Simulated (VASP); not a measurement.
# K2H4Pt (P1) in VASP: single point with r2SCAN

Aim: the single point of K2H4Pt with r2SCAN.

Program: VASP 6.6.1. These are calculated values, not measurements. Logs are shortened: lines on timing, memory, paths and dates and some standing lists are left out, and cuts for length are marked.

### 1 The cell of the first run

The typed cell holds 7 atoms: a = 5.599 Å, b = 5.599 Å, c = 5.599 Å, α = 118.25°, β = 118.25°, γ = 93.06°.

### 2 Single point, r2SCAN

Contents of POSCAR:

```
K2H4Pt
1.0
   -2.8731042094      2.8731042094      3.8518566442
    2.8731042094     -2.8731042094      3.8518566442
    2.8731042094      2.8731042094     -3.8518566442
K H Pt
2 4 1
Direct
    0.2489440834      0.7467732242      0.5051689372
    0.7447295388      0.2545139402      0.5046609501
    0.1612839252      0.7533007391     -0.0519998542
    0.2474888006      0.1961946292      0.4023698466
    0.8010294179      0.2134605805      0.0153139242
    0.7864036968      0.8331785404      0.6126826149
    0.0012874738     -0.0002380539     -0.0018582688
```

Contents of INCAR.step1:

```
SYSTEM = K2H4Pt
PREC = Accurate ; ENCUT = 520
ISMEAR = -1 ; SIGMA = 0.052
LREAL = .FALSE. ; LASPH = .TRUE.
NELM = 80 ; NBANDS = 25
GGA = PE ; ALGO = Normal
EDIFF = 1E-4 ; LWAVE = .TRUE.
LCHARG = .FALSE.
```

Contents of INCAR.step2:

```
SYSTEM = K2H4Pt
PREC = Accurate ; ENCUT = 520
EDIFF = 1E-7 ; ISMEAR = -1
SIGMA = 0.052 ; LREAL = .FALSE.
LASPH = .TRUE. ; NELM = 80
ALGO = Normal ; ISIF = 2
LWAVE = .FALSE. ; LCHARG = .FALSE.
METAGGA = R2SCAN ; LMIXTAU = .TRUE.
NBANDS = 25 ; ISTART = 1
```

Contents of KPOINTS:

```
regular mesh
0
G
  4 4 4
  0 0 0
```

Potentials or basis: VASP PAW PBE potentials, release 64 (K_sv, H, Pt).

Command:

```bash
$ cat potpaw_PBE.64/K_sv/POTCAR potpaw_PBE.64/H/POTCAR potpaw_PBE.64/Pt/POTCAR > POTCAR
$ cp INCAR.step1 INCAR
$ mpirun -np 1 vasp_std > vasp.out
$ cp INCAR.step2 INCAR
$ mpirun -np 1 vasp_std > vasp.out
```

OUTCAR:

```text
SYSTEM = K2H4Pt
   PREC = Accurate
   ENCUT = 520
   EDIFF = 1E-7
   ISMEAR = -1
   LREAL = .FALSE.
   LASPH = .TRUE.
   NELM = 80
   ISIF = 2
   METAGGA = R2SCAN
   ISTART = 1

 ion  position               nearest neighbor table
   1  0.249  0.747  0.505-   7 3.42   7 3.45   7 3.47   7 3.50
   2  0.745  0.255  0.505-   7 3.43   7 3.43   7 3.45   7 3.52
   3  0.161  0.753  0.948-   7 1.67
   4  0.247  0.196  0.402-   7 1.66
   5  0.801  0.213  0.015-   7 1.68
   6  0.786  0.833  0.613-   7 1.58
   7  0.001  1.000  0.998-   6 1.58   4 1.66   3 1.67   5 1.68   1 3.42   2 3.43   2 3.43   1 3.45
                             2 3.45   1 3.47   1 3.50   2 3.52

  LATTYP: Found a body centered tetragonal cell.
 ALAT       =     5.7462084188
 C/A-ratio  =     1.3406602627

  Lattice vectors:

 A1 = (  -2.8731042094,   2.8731042094,   3.8518566442)
 A2 = (   2.8731042094,  -2.8731042094,   3.8518566442)
 A3 = (   2.8731042094,   2.8731042094,  -3.8518566442)

Analysis of symmetry for initial positions (statically):
=====================================================================
 Subroutine PRICEL returns:
 Original cell was already a primitive cell.

 Routine SETGRP: Setting up the symmetry group for a
 body centered tetragonal supercell.

 Subroutine GETGRP returns: Found  1 space group operations
 (whereof  1 operations were pure point group operations)
 out of a pool of 16 trial point group operations.

The static configuration has the point symmetry C_1 .

Analysis of symmetry for dynamics (positions and initial velocities):
=====================================================================
 Subroutine PRICEL returns:
 Original cell was already a primitive cell.

 Routine SETGRP: Setting up the symmetry group for a
 body centered tetragonal supercell.

 Subroutine GETGRP returns: Found  1 space group operations
 (whereof  1 operations were pure point group operations)
 out of a pool of 16 trial point group operations.

The dynamic configuration has the point symmetry C_1 .

 Subroutine INISYM returns: Found  1 space group operations
 (whereof  1 operations are pure point group operations),
 and found     1 'primitive' translations

----------------------------------------------------------------------------------------

                                     Primitive cell

  volume of cell :     127.1841

  direct lattice vectors                    reciprocal lattice vectors
    -2.873104209  2.873104209  3.851856644     0.000000000  0.174027798  0.129807531
     2.873104209 -2.873104209  3.851856644     0.174027798  0.000000000  0.129807531
     2.873104209  2.873104209 -3.851856644     0.174027798  0.174027798  0.000000000

  length of vectors
     5.598772652  5.598772652  5.598772652     0.217107507  0.217107507  0.246112473

  position of ions in fractional coordinates (direct lattice)
     0.248944083  0.746773224  0.505168937
     0.744729539  0.254513940  0.504660950
     0.161283925  0.753300739  0.948000146
     0.247488801  0.196194629  0.402369847
     0.801029418  0.213460580  0.015313924
     0.786403697  0.833178540  0.612682615
     0.001287474  0.999761946  0.998141731

  ion indices of the primitive-cell ions
   primitive index   ion index
                 1           1
                 2           2
                 3           3
                 4           4
                 5           5
                 6           6
                 7           7

----------------------------------------------------------------------------------------

 KPOINTS: regular mesh

Automatic generation of k-mesh.
 Grid dimensions read from file:
 generate k-points for:    4    4    4

 Generating k-lattice:

  Cartesian coordinates                     Fractional coordinates (reciprocal lattice)
     0.000000000  0.043506950  0.032451883     0.250000000  0.000000000 -0.000000000
     0.043506950  0.000000000  0.032451883     0.000000000  0.250000000 -0.000000000
     0.043506950  0.043506950  0.000000000     0.000000000  0.000000000  0.250000000

  Length of vectors
     0.054276877  0.054276877  0.061528118

  Shift w.r.t. Gamma in fractional coordinates (k-lattice)
     0.000000000  0.000000000  0.000000000

 Subroutine IBZKPT returns following result:
 ===========================================

 Found     36 irreducible k-points:

 Following reciprocal coordinates:
            Coordinates               Weight
  0.000000  0.000000  0.000000      1.000000
  0.250000 -0.000000  0.000000      2.000000
 -0.000000  0.250000  0.000000      2.000000
 -0.000000  0.250000 -0.250000      2.000000
  0.250000 -0.000000 -0.250000      2.000000
  0.500000 -0.000000  0.000000      1.000000
[... 16 lines left out ...]
  0.000000  0.000000 -0.250000      2.000000
  0.500000  0.500000  0.000000      1.000000
 [... further k-points ...]
   k-points           NKPTS =     36   k-points in BZ     NKDIM =     36   number of bands    NBANDS=     25
   number of dos      NEDOS =    301   number of ions     NIONS =      7
   total plane-waves  NPLWV =  74088
   dimension x,y,z NGX =    42 NGY =   42 NGZ =   42
   dimension x,y,z NGXF=    84 NGYF=   84 NGZF=   84
   ions per type =               2   4   1
   NGX,Y,Z   is equivalent  to a cutoff of  12.47, 12.47, 12.47 a.u.
   NGXF,Y,Z  is equivalent  to a cutoff of  24.94, 24.94, 24.94 a.u.
 SYSTEM =  K2H4Pt
   PREC   = accura    normal or accurate (medium, high low for compatibility)
   ISTART =      1    job   : 0-new  1-cont  2-samecut
   ICHARG =      0    charge: 1-file 2-atom 10-const
   ISPIN  =      1    spin polarized calculation?
   LNONCOLLINEAR =      F non collinear calculations
   LSORBIT =      F    spin-orbit coupling
   LASPH  =      T    aspherical Exc in radial PAW
   ENCUT  =  520.0 eV  38.22 Ry    6.18 a.u.  10.41 10.41 10.41*2*pi/ulx,y,z
   NELM   =     80;   NELMIN=  2; NELMDL=  0     # of ELM steps
   EDIFF  = 0.1E-06   stopping-criterion for ELM
   LREAL  =      F    real-space projection
   EDIFFG = 0.1E-05   stopping-criterion for IOM
   NSW    =      0    number of steps for IOM
   IBRION =     -1    ionic relax: 0-MD 1-quasi-New 2-CG
   NFREE  =      0    steps in history (QN), initial steepest desc. (CG)
   ISIF   =      2    stress and relaxation
   ISYM   =      2    0-nonsym 1-usesym 2-fastsym
   POTIM  = 0.5000    time-step for ionic-motion
   TEBEG  =    0.0;   TEEND  =   0.0 temperature during run
   PSTRESS=    0.0 pullay stress
   NELECT =      32.0000    total number of electrons
   NUPDOWN=      -1.0000    fix difference up-down
   EMIN   =  10.00;   EMAX   =-10.00  energy-range for DOS
   EFERMI =   0.00;   METHOD = LEGACY
   ISMEAR =    -1;   SIGMA  =   0.05  broadening in eV -4-tet -1-fermi 0-gaus
   EFERMI_NEDOS =   21; number of points for ismear=-14 and -15
   IALGO  =     38    algorithm
   IMIX   =      4    mixing-type and parameters
     AMIX     =   0.40;   BMIX     =  1.00
     AMIX_MAG =   1.60;   BMIX_MAG =  1.00
  volume/ion in A,a.u.               =      18.17       122.61
  Fermi-wavevector in a.u.,A,eV,Ry     =   1.033508  1.953047 14.532912  1.068139
  Thomas-Fermi vector in A             =   2.167758
   LORBIT       =      0    0 simple, 1 ext, 2 COOP (PROOUT), +10 PAW based schemes
   METAGGA = R2SCAN    functional components
   LHFCALC =     F    Hartree Fock is set to
   AEXX    =    0.0000 exact exchange contribution
   IVDW    =     0    specifies the selected vdW correction
   LEPSILON=     F    determine dielectric tensor
   LRPA    =     F    only Hartree local field effects (RPA)
 non-spin polarized calculation
  energy-cutoff  :      520.00
  volume of cell :      127.18
 maximum number of plane-waves:      3463
 NGX is ok and might be reduce to    42
   NGX = 21   NGY = 21   NGZ = 21

 number of electron      32.0000000 magnetization

 Free energy of the ion-electron system (eV)
  ---------------------------------------------------
  ext. energy  EPLUGINS =         0.00000000
  ---------------------------------------------------
  free energy    TOTEN  =       -80.61270522 eV

  energy without entropy =      -80.61270522  energy(sigma->0) =      -80.61270522

 E-fermi :  -0.1187     XC(G=0):  -8.0077

 val. band max:       -1.3458812319   @ k =   0.5000   0.5000   0.2500
 cond. band min:       1.6520627170   @ k =   0.5000   0.5000   0.5000
 fundamental gap:      2.9979439488
 Fermi energy:        -0.1186799522

 k-point     1 :       0.0000    0.0000    0.0000
  band No.  band energies     occupation
      1     -31.0707      2.00000
      2     -31.0273      2.00000
      3     -13.8826      2.00000
      4     -13.8650      2.00000
      5     -13.8606      2.00000
      6     -13.7574      2.00000
[... 17 lines left out ...]
     24       8.2455      0.00000
     25       8.3023      0.00000

 k-point     2 :       0.2500   -0.0000    0.0000
  band No.  band energies     occupation
      1     -31.0664      2.00000
      2     -31.0311      2.00000
      3     -13.8633      2.00000
      4     -13.8498      2.00000
      5     -13.8492      2.00000
      6     -13.7836      2.00000
[... 17 lines left out ...]
     24       7.8354      0.00000
     25       8.0006      0.00000

 k-point     3 :      -0.0000    0.2500    0.0000
  band No.  band energies     occupation
      1     -31.0664      2.00000
      2     -31.0311      2.00000
      3     -13.8598      2.00000
      4     -13.8540      2.00000
      5     -13.8489      2.00000
      6     -13.7813      2.00000
[... 552 lines left out ...]
 k-point    23 :       0.0000    0.0000   -0.2500
  band No.  band energies     occupation
      1     -31.0668      2.00000
      2     -31.0306      2.00000
      3     -13.8990      2.00000
      4     -13.8723      2.00000
      5     -13.8565      2.00000
      6     -13.7870      2.00000
[... 17 lines left out ...]
     24       7.9588      0.00000
     25       8.2669      0.00000

 k-point    24 :       0.5000    0.5000    0.0000
  band No.  band energies     occupation
      1     -31.0635      2.00000
      2     -31.0334      2.00000
      3     -13.9547      2.00000
      4     -13.9136      2.00000
      5     -13.8761      2.00000
      6     -13.7440      2.00000
[... 17 lines left out ...]
     24       7.8503      0.00000
     25       8.6057      0.00000

 [... further k-points ...]
[... 5 lines left out ...]
  --------------------------------------------------------------------------------------
  -------------------------------------------------------------------------------------
  Total        0.2581052      0.4564126      0.2834925      1.5334974      0.2408321      0.0519354
  in kB        3.2514299      5.7495698      3.5712424     19.3179373      3.0338361      0.6542460
  external PRESSURE =       4.1907474 kB  Pullay stress =       0.0000000 kB

 VOLUME and BASIS-vectors are now :
 -----------------------------------------------------------------------------
  energy-cutoff  :      520.00
  volume of cell :      127.18
      direct lattice vectors                 reciprocal lattice vectors
    -2.873104209  2.873104209  3.851856644     0.000000000  0.174027798  0.129807531
     2.873104209 -2.873104209  3.851856644     0.174027798  0.000000000  0.129807531
     2.873104209  2.873104209 -3.851856644     0.174027798  0.174027798  0.000000000

 POSITION                                       TOTAL-FORCE (eV/Angst)
 -----------------------------------------------------------------------------------
      2.88172      0.02109      1.88952         0.015832     -0.057834      0.071143
      0.04150      2.85838      1.90506        -0.181287      0.039429      0.084220
      4.42463      1.02278     -0.12871         0.435244     -0.032919      0.267332
      1.00868      1.30342      0.15913         0.197170     -0.111691     -0.315765
     -1.64415      1.73215      3.84868        -0.231118      0.420333      0.144058
      1.89469      1.62591      3.87843        -0.782522     -0.690772     -0.181580
      5.73649     -0.00096      0.01120         0.546681      0.433454     -0.069407
 -----------------------------------------------------------------------------------
    total drift:                                0.000077      0.000049      0.000387

  FREE ENERGIE OF THE ION-ELECTRON SYSTEM (eV)
  ---------------------------------------------------
  free  energy   TOTEN  =       -80.6127052151 eV

  energy  without entropy=      -80.6127052150  energy(sigma->0) =      -80.61270522
```

Run time: 4.2 min. Hardware: 1 thread of Intel Xeon 6975P-C (Granite Rapids), shared host; peak memory 0.35 GiB.

Results:

```yaml
Free_energy: -80.6127 eV
Pressure: 0.4 GPa
Largest_force: 1.059 eV/Å
Band_gap_on_the_k_mesh: 3.00 eV (least direct gap 3.04 eV)
```

Forces on the atoms (eV/Å):
```
K    0.016 -0.058  0.071
K   -0.181  0.039  0.084
H    0.435 -0.033  0.267
H    0.197 -0.112 -0.316
H   -0.231  0.420  0.144
H   -0.783 -0.691 -0.182
Pt   0.547  0.433 -0.069
```

Levels at points of the mesh, in eV from the valence-band top:
| k point | band 13 | band 14 | band 15 | band 16 | band 17 | band 18 | band 19 | band 20 |
| --- | --- | --- | --- | --- | --- | --- | --- | --- |
| (0.00, 0.00, 0.00) | -0.69 | -0.32 | -0.26 | -0.25 | 5.00 | 5.61 | 5.81 | 7.23 |
| (0.50, 0.00, 0.00) | -0.64 | -0.31 | -0.25 | -0.06 | 4.35 | 5.36 | 6.85 | 7.04 |
| (0.00, 0.50, 0.00) | -0.69 | -0.33 | -0.29 | -0.07 | 4.48 | 5.44 | 6.73 | 7.08 |
| (0.00, 0.50, 0.50) | -0.72 | -0.29 | -0.21 | -0.07 | 4.30 | 5.40 | 6.83 | 7.09 |
| (0.50, 0.00, 0.50) | -0.73 | -0.32 | -0.25 | -0.06 | 4.23 | 5.43 | 6.77 | 7.12 |
| (0.50, 0.50, 0.00) | -0.76 | -0.31 | -0.27 | -0.02 | 3.91 | 5.04 | 7.02 | 7.41 |
| (0.00, 0.00, 0.50) | -0.66 | -0.33 | -0.28 | -0.02 | 3.95 | 5.04 | 6.99 | 7.38 |
| (0.50, 0.50, 0.50) | -0.69 | -0.22 | -0.21 | -0.04 | 3.00 | 4.49 | 6.32 | 7.35 |

Caveat: the PAW data sets were made with another functional, which shifts forces and pressure a little; spin-orbit coupling is left out, which moves the levels of the heavy elements. A k mesh can miss the band edges.
